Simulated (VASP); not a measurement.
# Ba3In2Cl2O5 (I4/mmm) in VASP: single point with r2SCAN

Aim: the single point of Ba3In2Cl2O5 with r2SCAN.

Program: VASP 6.6.1. These are calculated values, not measurements. Logs are shortened: lines on timing, memory, paths and dates and some standing lists are left out, and cuts for length are marked.

### Step 1. The cell of the first run

It takes space group I4/mmm (No. 139, tetragonal). The conventional cell has a = 4.273 Å, b = 4.273 Å, c = 25.148 Å, α = 90.00°, β = 90.00°, γ = 90.00°. Within 4.1 Å of Ba (site symmetry 4/mmm) lie 12 O at 3.02 to 3.19 Å and 8 In at 3.66 Å and 2 Ba at 4.06 Å. Within 3.7 Å of Ba (site symmetry 4mm) lie 4 O at 2.73 Å and 5 Cl at 3.22 to 3.35 Å and 4 In at 3.62 Å. In (site symmetry 4mm) has 5 O at 2.07 to 2.16 Å within 2.7 Å. Cl (site symmetry 4mm) has 1 In at 3.10 Å and 5 Ba at 3.22 to 3.35 Å and 4 O at 3.52 Å and 4 Cl at 3.77 Å within 4.1 Å. O (site symmetry 2mm) has 2 In at 2.16 Å and 2 Ba at 2.73 Å within 2.9 Å. O (site symmetry 4/mmm) has 2 In at 2.07 Å within 2.7 Å.

### Step 2. Single point, r2SCAN

Input file POSCAR:

```
Ba3In2Cl2O5
1.0
    0.0000000000      4.2731420000      0.0000000000
    4.2731420000      0.0000000000      0.0000000000
    2.1365710000      2.1365710000    -12.5740890000
Ba In Cl O
3 2 2 5
Direct
    0.5000000000      0.5000000000      0.0000000000
    0.3386000000      0.3386000000      0.3228000000
    0.6614000000      0.6614000000      0.6772000000
    0.0822000000      0.0822000000      0.8356000000
    0.9178000000      0.9178000000      0.1644000000
    0.2053000000      0.2053000000      0.5894000000
    0.7947000000      0.7947000000      0.4106000000
    0.5940000000      0.0940000000      0.8120000000
    0.0940000000      0.5940000000      0.8120000000
    0.4060000000      0.9060000000      0.1880000000
    0.9060000000      0.4060000000      0.1880000000
    0.0000000000      0.0000000000      0.0000000000
```

Input file INCAR.step1:

```
SYSTEM = Ba3In2Cl2O5
  PREC = Accurate
  ENCUT = 520
  ISMEAR = 1
  SIGMA = 0.0135
  LREAL = .FALSE.
  LASPH = .TRUE.
  NELM = 60
  NBANDS = 62
  GGA = PE
  ALGO = Normal
  EDIFF = 1E-4
  LWAVE = .TRUE.
  LCHARG = .FALSE.
```

Input file INCAR.step2:

```
SYSTEM = Ba3In2Cl2O5
  PREC = Accurate
  ENCUT = 520
  EDIFF = 1E-6
  ISMEAR = 1
  SIGMA = 0.0135
  LREAL = .FALSE.
  LASPH = .TRUE.
  NELM = 60
  ALGO = Normal
  ISIF = 2
  LWAVE = .FALSE.
  LCHARG = .TRUE.
  METAGGA = R2SCAN
  LMIXTAU = .TRUE.
  LELF = .TRUE.
  LVHAR = .TRUE.
  NBANDS = 62
  ISTART = 1
```

Input file KPOINTS:

```
regular mesh
0
G
  6 6 6
  0 0 0
```

Potentials or basis: VASP PAW PBE potentials, release 64 (Ba_sv, In_d, Cl, O).

On the command line:

```bash
$ cat potpaw_PBE.64/Ba_sv/POTCAR potpaw_PBE.64/In_d/POTCAR potpaw_PBE.64/Cl/POTCAR potpaw_PBE.64/O/POTCAR > POTCAR
$ cp INCAR.step1 INCAR
$ mpirun -np 1 vasp_std > vasp.out
$ cp INCAR.step2 INCAR
$ mpirun -np 1 vasp_std > vasp.out
```

OUTCAR:

```text
SYSTEM = Ba3In2Cl2O5
   PREC = Accurate
   ENCUT = 520
   EDIFF = 1E-6
   ISMEAR = 1
   LREAL = .FALSE.
   LASPH = .TRUE.
   NELM = 60
   ISIF = 2
   METAGGA = R2SCAN
   ISTART = 1

 ion  position               nearest neighbor table
   1  0.500  0.500  0.000-  12 3.02  12 3.02  12 3.02  12 3.02  10 3.19  11 3.19   9 3.19  10 3.19
                             8 3.19  11 3.19   8 3.19   9 3.19   5 3.66   4 3.66   4 3.66   5 3.66
   2  0.339  0.339  0.323-  11 2.73  10 2.73  10 2.73  11 2.73   7 3.22   7 3.22   7 3.22   7 3.22
                             6 3.35   5 3.62   5 3.62   5 3.62   5 3.62   1 4.06
   3  0.661  0.661  0.677-   8 2.73   9 2.73   8 2.73   9 2.73   6 3.22   6 3.22   6 3.22   6 3.22
                             7 3.35   4 3.62   4 3.62   4 3.62   4 3.62   1 4.06
   4  0.082  0.082  0.836-  12 2.07   9 2.16   8 2.16   9 2.16   8 2.16   6 3.10   3 3.62   3 3.62
                             3 3.62   3 3.62   1 3.66   1 3.66   1 3.66   1 3.66
   5  0.918  0.918  0.164-  12 2.07  11 2.16  10 2.16  11 2.16  10 2.16   7 3.10   2 3.62   2 3.62
                             2 3.62   2 3.62   1 3.66   1 3.66   1 3.66   1 3.66
   6  0.205  0.205  0.589-   4 3.10   3 3.22   3 3.22   3 3.22   3 3.22   2 3.35
   7  0.795  0.795  0.411-   5 3.10   2 3.22   2 3.22   2 3.22   2 3.22   3 3.35
   8  0.594  0.094  0.812-   4 2.16   4 2.16   3 2.73   3 2.73   1 3.19   1 3.19
   9  0.094  0.594  0.812-   4 2.16   4 2.16   3 2.73   3 2.73   1 3.19   1 3.19
  10  0.406  0.906  0.188-   5 2.16   5 2.16   2 2.73   2 2.73   1 3.19   1 3.19
  11  0.906  0.406  0.188-   5 2.16   5 2.16   2 2.73   2 2.73   1 3.19   1 3.19
  12  0.000  0.000  0.000-   4 2.07   5 2.07   1 3.02   1 3.02   1 3.02   1 3.02

  LATTYP: Found a body centered tetragonal cell.
 ALAT       =     4.2731420000
 C/A-ratio  =     5.8851725498

  Lattice vectors:

 A1 = (  -2.1365710000,   2.1365710000,  12.5740890000)
 A2 = (   2.1365710000,  -2.1365710000,  12.5740890000)
 A3 = (   2.1365710000,   2.1365710000, -12.5740890000)

Analysis of symmetry for initial positions (statically):
=====================================================================
 Subroutine PRICEL returns:
 Original cell was already a primitive cell.

 Routine SETGRP: Setting up the symmetry group for a
 body centered tetragonal supercell.

 Subroutine GETGRP returns: Found 16 space group operations
 (whereof 16 operations were pure point group operations)
 out of a pool of 16 trial point group operations.

The static configuration has the point symmetry D_4h.

Analysis of symmetry for dynamics (positions and initial velocities):
=====================================================================
 Subroutine PRICEL returns:
 Original cell was already a primitive cell.

 Routine SETGRP: Setting up the symmetry group for a
 body centered tetragonal supercell.

 Subroutine GETGRP returns: Found 16 space group operations
 (whereof 16 operations were pure point group operations)
 out of a pool of 16 trial point group operations.

The dynamic configuration has the point symmetry D_4h.

 Subroutine INISYM returns: Found 16 space group operations
 (whereof 16 operations are pure point group operations),
 and found     1 'primitive' translations

----------------------------------------------------------------------------------------

                                     Primitive cell

  volume of cell :     229.5996

  direct lattice vectors                    reciprocal lattice vectors
     0.000000000  4.273142000  0.000000000     0.000000000  0.234019838  0.039764312
     4.273142000  0.000000000  0.000000000     0.234019838  0.000000000  0.039764312
     2.136571000  2.136571000-12.574089000     0.000000000  0.000000000 -0.079528624

  length of vectors
     4.273142000  4.273142000 12.932037173     0.237374146  0.237374146  0.079528624

  position of ions in fractional coordinates (direct lattice)
     0.500000000  0.500000000  0.000000000
     0.338600000  0.338600000  0.322800000
     0.661400000  0.661400000  0.677200000
     0.082200000  0.082200000  0.835600000
     0.917800000  0.917800000  0.164400000
     0.205300000  0.205300000  0.589400000
     0.794700000  0.794700000  0.410600000
     0.594000000  0.094000000  0.812000000
     0.094000000  0.594000000  0.812000000
     0.406000000  0.906000000  0.188000000
     0.906000000  0.406000000  0.188000000
     0.000000000  0.000000000  0.000000000

  ion indices of the primitive-cell ions
[... 27 lines left out ...]
     0.000000000  0.000000000 -0.013254771     0.000000000  0.000000000  0.166666667

  Length of vectors
     0.039562358  0.039562358  0.013254771

  Shift w.r.t. Gamma in fractional coordinates (k-lattice)
     0.000000000  0.000000000  0.000000000

 Subroutine IBZKPT returns following result:
 ===========================================

 Found     30 irreducible k-points:

 Following reciprocal coordinates:
            Coordinates               Weight
  0.000000  0.000000  0.000000      1.000000
  0.166667  0.000000  0.000000      8.000000
  0.333333  0.000000  0.000000      8.000000
  0.500000  0.000000  0.000000      4.000000
  0.166667  0.166667  0.000000      8.000000
  0.333333  0.166667  0.000000     16.000000
[... 16 lines left out ...]
 -0.333333 -0.333333  0.166667      4.000000
 -0.166667 -0.333333  0.166667     16.000000
 [... further k-points ...]
   k-points           NKPTS =     30   k-points in BZ     NKDIM =     30   number of bands    NBANDS=     62
   number of dos      NEDOS =    301   number of ions     NIONS =     12
   total plane-waves  NPLWV =  98304
   dimension x,y,z NGX =    32 NGY =   32 NGZ =   96
   dimension x,y,z NGXF=    64 NGYF=   64 NGZF=  192
   ions per type =               3   2   2   5
   NGX,Y,Z   is equivalent  to a cutoff of  12.45, 12.45, 12.34 a.u.
   NGXF,Y,Z  is equivalent  to a cutoff of  24.90, 24.90, 24.68 a.u.
 SYSTEM =  Ba3In2Cl2O5
   PREC   = accura    normal or accurate (medium, high low for compatibility)
   ISTART =      1    job   : 0-new  1-cont  2-samecut
   ICHARG =      0    charge: 1-file 2-atom 10-const
   ISPIN  =      1    spin polarized calculation?
   LNONCOLLINEAR =      F non collinear calculations
   LSORBIT =      F    spin-orbit coupling
   LASPH  =      T    aspherical Exc in radial PAW
   ENCUT  =  520.0 eV  38.22 Ry    6.18 a.u.   7.95  7.95 24.05*2*pi/ulx,y,z
   NELM   =     60;   NELMIN=  2; NELMDL=  0     # of ELM steps
   EDIFF  = 0.1E-05   stopping-criterion for ELM
   LREAL  =      F    real-space projection
   EDIFFG = 0.1E-04   stopping-criterion for IOM
   NSW    =      0    number of steps for IOM
   IBRION =     -1    ionic relax: 0-MD 1-quasi-New 2-CG
   NFREE  =      0    steps in history (QN), initial steepest desc. (CG)
   ISIF   =      2    stress and relaxation
   ISYM   =      2    0-nonsym 1-usesym 2-fastsym
   POTIM  = 0.5000    time-step for ionic-motion
   TEBEG  =    0.0;   TEEND  =   0.0 temperature during run
   PSTRESS=    0.0 pullay stress
   NELECT =     100.0000    total number of electrons
   NUPDOWN=      -1.0000    fix difference up-down
   EMIN   =  10.00;   EMAX   =-10.00  energy-range for DOS
   EFERMI =   0.00;   METHOD = LEGACY
   ISMEAR =     1;   SIGMA  =   0.01  broadening in eV -4-tet -1-fermi 0-gaus
   EFERMI_NEDOS =   21; number of points for ismear=-14 and -15
   IALGO  =     38    algorithm
   IMIX   =      4    mixing-type and parameters
     AMIX     =   0.40;   BMIX     =  1.00
     AMIX_MAG =   1.60;   BMIX_MAG =  1.00
  volume/ion in A,a.u.               =      19.13       129.12
  Fermi-wavevector in a.u.,A,eV,Ry     =   1.240941  2.345038 20.952079  1.539934
  Thomas-Fermi vector in A             =   2.375360
   LORBIT       =      0    0 simple, 1 ext, 2 COOP (PROOUT), +10 PAW based schemes
   METAGGA = R2SCAN    functional components
   LHFCALC =     F    Hartree Fock is set to
   AEXX    =    0.0000 exact exchange contribution
   IVDW    =     0    specifies the selected vdW correction
   LEPSILON=     F    determine dielectric tensor
   LRPA    =     F    only Hartree local field effects (RPA)
 non-spin polarized calculation
 Methfessel and Paxton  Order N= 1 SIGMA  =   0.01
  energy-cutoff  :      520.00
  volume of cell :      229.60
 maximum number of plane-waves:      6215
   NGX = 15   NGY = 15   NGZ = 49

 number of electron      99.9999989 magnetization

 Free energy of the ion-electron system (eV)
  ---------------------------------------------------
  ext. energy  EPLUGINS =         0.00000000
  ---------------------------------------------------
  free energy    TOTEN  =      -196.34576228 eV

  energy without entropy =     -196.34576228  energy(sigma->0) =     -196.34576228

 E-fermi :   2.9529     XC(G=0): -10.4199

 val. band max:        2.8820765670   @ k =   0.5000   0.5000   0.1667
 cond. band min:       4.9881600983   @ k =   0.0000   0.0000   0.0000
 fundamental gap:      2.1060835313
 Fermi energy:         2.9529253348

 k-point     1 :       0.0000    0.0000    0.0000
  band No.  band energies     occupation
      1     -24.0809      2.00000
      2     -23.5328      2.00000
      3     -23.5280      2.00000
      4     -14.9660      2.00000
      5     -14.9592      2.00000
      6     -14.8590      2.00000
[... 1549 lines left out ...]
     61       9.9637      0.00000
     62       9.9979      0.00000

 [... further k-points ...]

------------------------ aborting loop because EDIFF is reached ----------------------------------------

  FORCE on cell =-STRESS in cart. coord.  units (eV):
  Direction    XX          YY          ZZ          XY          YZ          ZX
  --------------------------------------------------------------------------------------
  -------------------------------------------------------------------------------------
  Total       -0.3332504     -0.3332504      0.5136371      0.0000000      0.0000000      0.0000000
  in kB       -2.3254666     -2.3254666      3.5842293      0.0000000      0.0000000      0.0000000
  external PRESSURE =      -0.3555679 kB  Pullay stress =       0.0000000 kB

 VOLUME and BASIS-vectors are now :
 -----------------------------------------------------------------------------
  energy-cutoff  :      520.00
  volume of cell :      229.60
      direct lattice vectors                 reciprocal lattice vectors
     0.000000000  4.273142000  0.000000000     0.000000000  0.234019838  0.039764312
     4.273142000  0.000000000  0.000000000     0.234019838  0.000000000  0.039764312
     2.136571000  2.136571000-12.574089000     0.000000000  0.000000000 -0.079528624

 POSITION                                       TOTAL-FORCE (eV/Angst)
 -----------------------------------------------------------------------------------
      2.13657      2.13657      0.00000         0.000000     -0.000000     -0.000000
      2.13657      2.13657     -4.05892         0.000000      0.000000     -0.042821
      4.27314      4.27314     -8.51517        -0.000000     -0.000000      0.042821
      2.13657      2.13657    -10.50691         0.000000      0.000000      0.191895
      4.27314      4.27314     -2.06718        -0.000000     -0.000000     -0.191895
      2.13657      2.13657     -7.41117         0.000000      0.000000     -0.010928
      4.27314      4.27314     -5.16292        -0.000000     -0.000000      0.010928
      2.13657      4.27314    -10.21016        -0.000000     -0.000000     -0.107941
      4.27314      2.13657    -10.21016        -0.000000     -0.000000     -0.107941
      4.27314      2.13657     -2.36393         0.000000      0.000000      0.107941
      2.13657      4.27314     -2.36393         0.000000      0.000000      0.107941
      0.00000      0.00000      0.00000         0.000000     -0.000000     -0.000000
 -----------------------------------------------------------------------------------
    total drift:                                0.000000      0.000000     -0.000000

  FREE ENERGIE OF THE ION-ELECTRON SYSTEM (eV)
  ---------------------------------------------------
  free  energy   TOTEN  =      -196.3457622820 eV

  energy  without entropy=     -196.3457622820  energy(sigma->0) =     -196.34576228
```

Run time: 62 min. Hardware: 1 thread of AMD EPYC 7R13, shared host; peak memory 0.55 GiB.

What came out:

```yaml
Free_energy: -196.3458 eV
Pressure: 0.0 GPa
Largest_force: 0.192 eV/Å
Band_gap_on_the_k_mesh: 2.11 eV (least direct gap 2.83 eV)
```

Forces in eV/Å, atoms in the order of the input:
```
Ba   0.000  0.000  0.000
Ba   0.000  0.000 -0.043
Ba   0.000  0.000  0.043
In   0.000  0.000  0.192
In   0.000  0.000 -0.192
Cl   0.000  0.000 -0.011
Cl   0.000  0.000  0.011
O    0.000  0.000 -0.108
O    0.000  0.000 -0.108
O    0.000  0.000  0.108
O    0.000  0.000  0.108
O    0.000  0.000  0.000
```

Caveat: the PAW data sets were made with another functional, which shifts forces and pressure a little; spin-orbit coupling is left out, which moves the levels of the heavy elements. A k mesh can miss the band edges.
